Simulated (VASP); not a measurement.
# MoRh (P-6m2) in VASP: notebook, part 2 of 2

VASP 6.6.1.

### 3 Single point, r2SCAN

File POSCAR:

```
MoRh
1.0
    2.7596601015      0.0000000000      0.0000000000
   -1.3798300508      2.3899357537      0.0000000000
    0.0000000000      0.0000000000      4.4066308728
Mo Rh
1 1
Direct
    0.0000000000      0.0000000000      0.5000000000
    0.3333333333      0.6666666667      0.0000000000
```

File INCAR.step1:

```
PREC = Accurate
ENCUT = 580
ISMEAR = 0
SIGMA = 0.1
LREAL = F
LASPH = T
NELM = 120
NBANDS = 22
GGA = PE
ALGO = Normal
EDIFF = 1E-5
LWAVE = T
LCHARG = F
GGA_COMPAT = F
```

File INCAR.step2:

```
PREC = Accurate
ENCUT = 580
EDIFF = 1E-6
ISMEAR = 0
SIGMA = 0.1
LREAL = F
LASPH = T
NELM = 120
ALGO = Normal
ISIF = 2
LWAVE = F
LCHARG = F
METAGGA = R2SCAN
LMIXTAU = T
NBANDS = 22
ISTART = 1
GGA_COMPAT = F
```

File KPOINTS:

```
regular mesh
0
Gamma
  18 18 10
```

Potentials or basis: VASP PAW PBE potentials, release 64 (Mo_sv, Rh_sv_GW).

Launch:

```console
> cat potpaw_PBE.64/Mo_sv/POTCAR potpaw_PBE.64/Rh_sv_GW/POTCAR > POTCAR
> cp INCAR.step1 INCAR
> mpirun -np 1 vasp_std > vasp.out
> cp INCAR.step2 INCAR
> mpirun -np 1 vasp_std > vasp.out
```

OUTCAR:

```text
PREC = Accurate
   ENCUT = 580
   EDIFF = 1E-6
   ISMEAR = 0
   LREAL = F
   LASPH = T
   NELM = 120
   ISIF = 2
   METAGGA = R2SCAN
   ISTART = 1

 ion  position               nearest neighbor table
   1  0.000  0.000  0.500-   2 2.72   2 2.72   2 2.72   2 2.72   2 2.72   2 2.72
   2  0.333  0.667  0.000-   1 2.72   1 2.72   1 2.72   1 2.72   1 2.72   1 2.72

  LATTYP: Found a hexagonal cell.
 ALAT       =     2.7596601015
 C/A-ratio  =     1.5968020375

  Lattice vectors:

 A1 = (   2.7596601015,   0.0000000000,   0.0000000000)
[... 188 lines left out ...]
      2     -51.1928      2.00000
      3     -36.4935      2.00000
      4     -36.0958      2.00000
      5     -36.0958      2.00000
      6     -24.5986      2.00000
[... 589 lines left out ...]
     21      23.2531      0.00000
     22      24.0444      0.00000

 [... further k-points ...]
[... 5 lines left out ...]
  --------------------------------------------------------------------------------------
  -------------------------------------------------------------------------------------
  Total       -0.0140990     -0.0140990     -0.0114576      0.0000000      0.0000000     -0.0000000
  in kB       -0.7772341     -0.7772341     -0.6316202      0.0000000      0.0000000     -0.0000000
  external PRESSURE =      -0.7286961 kB  Pullay stress =       0.0000000 kB

 VOLUME and BASIS-vectors are now :
 -----------------------------------------------------------------------------
  energy-cutoff  :      580.00
  volume of cell :       29.06
      direct lattice vectors                 reciprocal lattice vectors
     2.759660102  0.000000000  0.000000000     0.362363466  0.209210645  0.000000000
    -1.379830051  2.389935754  0.000000000     0.000000000  0.418421290  0.000000000
     0.000000000  0.000000000  4.406630873     0.000000000  0.000000000  0.226930739

 POSITION                                       TOTAL-FORCE (eV/Angst)
 -----------------------------------------------------------------------------------
      0.00000      0.00000      2.20332         0.000000      0.000000      0.000000
     -0.00000      1.59329      0.00000        -0.000000     -0.000000      0.000000
 -----------------------------------------------------------------------------------
    total drift:                                0.000000     -0.000000     -0.000000

  FREE ENERGIE OF THE ION-ELECTRON SYSTEM (eV)
  ---------------------------------------------------
  free  energy   TOTEN  =       -49.5253136332 eV

  energy  without entropy=      -49.5142328160  energy(sigma->0) =      -49.51977322
```

OSZICAR.step1:

```text
N       E                     dE             d eps       ncg     rms          rms(c)
DAV:   1     0.478946382333E+03    0.47895E+03   -0.20378E+04  9816   0.173E+03
DAV:   2     0.799358509146E+01   -0.47095E+03   -0.44644E+03 10304   0.745E+02
DAV:   3    -0.204683477763E+02   -0.28462E+02   -0.26139E+02 13782   0.164E+02
DAV:   4    -0.214185358498E+02   -0.95019E+00   -0.94625E+00 11920   0.330E+01
DAV:   5    -0.214531340274E+02   -0.34598E-01   -0.34591E-01 14494   0.607E+00    0.571E+01
DAV:   6    -0.272053495694E+02   -0.57522E+01   -0.57316E+01 14226   0.961E+01    0.425E+01
DAV:   7    -0.176360249267E+02    0.95693E+01   -0.20994E+01 13936   0.635E+01    0.222E+01
DAV:   8    -0.176623682898E+02   -0.26343E-01   -0.74379E-01 10868   0.752E+00    0.377E+00
DAV:   9    -0.176246433825E+02    0.37725E-01   -0.79459E-01 13728   0.104E+01    0.230E+00
DAV:  10    -0.175485202551E+02    0.76123E-01   -0.10948E-01 13796   0.422E+00    0.874E-01
DAV:  11    -0.175467473662E+02    0.17729E-02   -0.10610E-02 15818   0.105E+00    0.319E-01
DAV:  12    -0.175468105586E+02   -0.63192E-04   -0.18281E-03 14844   0.541E-01    0.163E-01
DAV:  13    -0.175465666369E+02    0.24392E-03   -0.35320E-04 13140   0.191E-01    0.301E-02
DAV:  14    -0.175465654738E+02    0.11631E-05   -0.30727E-05  9544   0.688E-02
   1 F= -.17546565E+02 E0= -.17540862E+02  d E =-.114061E-01
```

It took 4.2 min on 1 thread of Intel Xeon 6975P-C (Granite Rapids), shared host; peak memory 0.34 GiB.

What came out:

```yaml
Free_energy: -49.5253 eV
Pressure: -0.1 GPa
Band_gap_on_the_k_mesh: zero (an odd number of electrons rules out a gap without spin polarisation)
```

Levels at points of the mesh, in eV from the Fermi level:
```csv
k point,band 12,band 13,band 14,band 15,band 16,band 17,band 18,band 19,band 20,band 21
"(0.00, 0.00, 0.00)",-2.74,-2.04,-1.51,-1.51,-0.58,-0.58,1.38,2.74,2.74,10.90
"(0.50, 0.00, 0.00)",-2.80,-1.75,-1.65,-0.84,0.46,3.00,4.23,4.54,7.27,11.26
"(0.00, 0.00, 0.50)",-2.91,-2.91,-2.07,-2.07,-1.70,0.52,0.52,2.65,2.65,14.00
"(0.50, 0.00, 0.50)",-3.88,-1.80,0.10,0.33,1.14,1.74,3.26,4.42,4.56,10.29
```

Caveat: the PAW data sets were made with another functional, which shifts forces and pressure a little.

### 4 Single point, r2SCAN (14.97 Å³/atom)

This run uses another cell than the first one, of 14.97 Å³/atom.

File POSCAR:

```
MoRh
1.0
    2.7885132320      0.0000000000      0.0000000000
   -1.3942566160      2.4149232977      0.0000000000
    0.0000000000      0.0000000000      4.4453879468
Mo Rh
1 1
Direct
    0.0000000000      0.0000000000      0.5000000000
    0.3333333333      0.6666666667      0.0000000000
```

File INCAR.step1:

```
SYSTEM = MoRh
ALGO = Normal
EDIFF = 1E-5
ENCUT = 580
GGA = PE
GGA_COMPAT = .False.
ISMEAR = 0
LASPH = .True.
LCHARG = .False.
LREAL = .False.
LWAVE = .True.
NBANDS = 22
NELM = 120
PREC = Accurate
SIGMA = 0.1
```

File INCAR.step2:

```
SYSTEM = MoRh
ALGO = Normal
EDIFF = 1E-6
ENCUT = 580
GGA_COMPAT = .False.
ISIF = 2
ISMEAR = 0
ISTART = 1
LASPH = .True.
LCHARG = .False.
LMIXTAU = .True.
LREAL = .False.
LWAVE = .False.
METAGGA = R2SCAN
NBANDS = 22
NELM = 120
PREC = Accurate
SIGMA = 0.1
```

File KPOINTS:

```
k-points
0
Gamma
  18 18 10
  0 0 0
```

Launch:

```console
> cat potpaw_PBE.64/Mo_sv/POTCAR potpaw_PBE.64/Rh_sv_GW/POTCAR > POTCAR
> cp INCAR.step1 INCAR
> mpirun -np 1 vasp_std > vasp.out
> cp INCAR.step2 INCAR
> mpirun -np 1 vasp_std > vasp.out
```

Run time: 9.3 min. Hardware: 1 thread of AMD EPYC 9R45 (Zen 5), shared host; peak memory 0.31 GiB.

The run converged. Its results:

| Item | Value |
| --- | --- |
| Free energy | -49.5077 eV |
| Pressure | -7.8 GPa |
| Band gap on the k mesh | zero (an odd number of electrons rules out a gap without spin polarisation) |

Levels at points of the mesh, in eV from the Fermi level:
```
           k point  band 12  band 13  band 14  band 15  band 16  band 17  band 18  band 19  band 20  band 21
(0.00, 0.00, 0.00)    -2.62    -1.94    -1.46    -1.46    -0.54    -0.54     1.35     2.63     2.63    10.55
(0.50, 0.00, 0.00)    -2.68    -1.71    -1.57    -0.79     0.43     2.88     4.04     4.35     7.03    10.97
(0.00, 0.00, 0.50)    -2.79    -2.79    -1.98    -1.98    -1.61     0.51     0.51     2.55     2.55    13.98
(0.50, 0.00, 0.50)    -3.72    -1.73     0.10     0.31     1.11     1.66     3.17     4.23     4.37     9.97
```

Caveat: the cell stands under tension; the PAW data sets were made with another functional, which shifts forces and pressure a little.
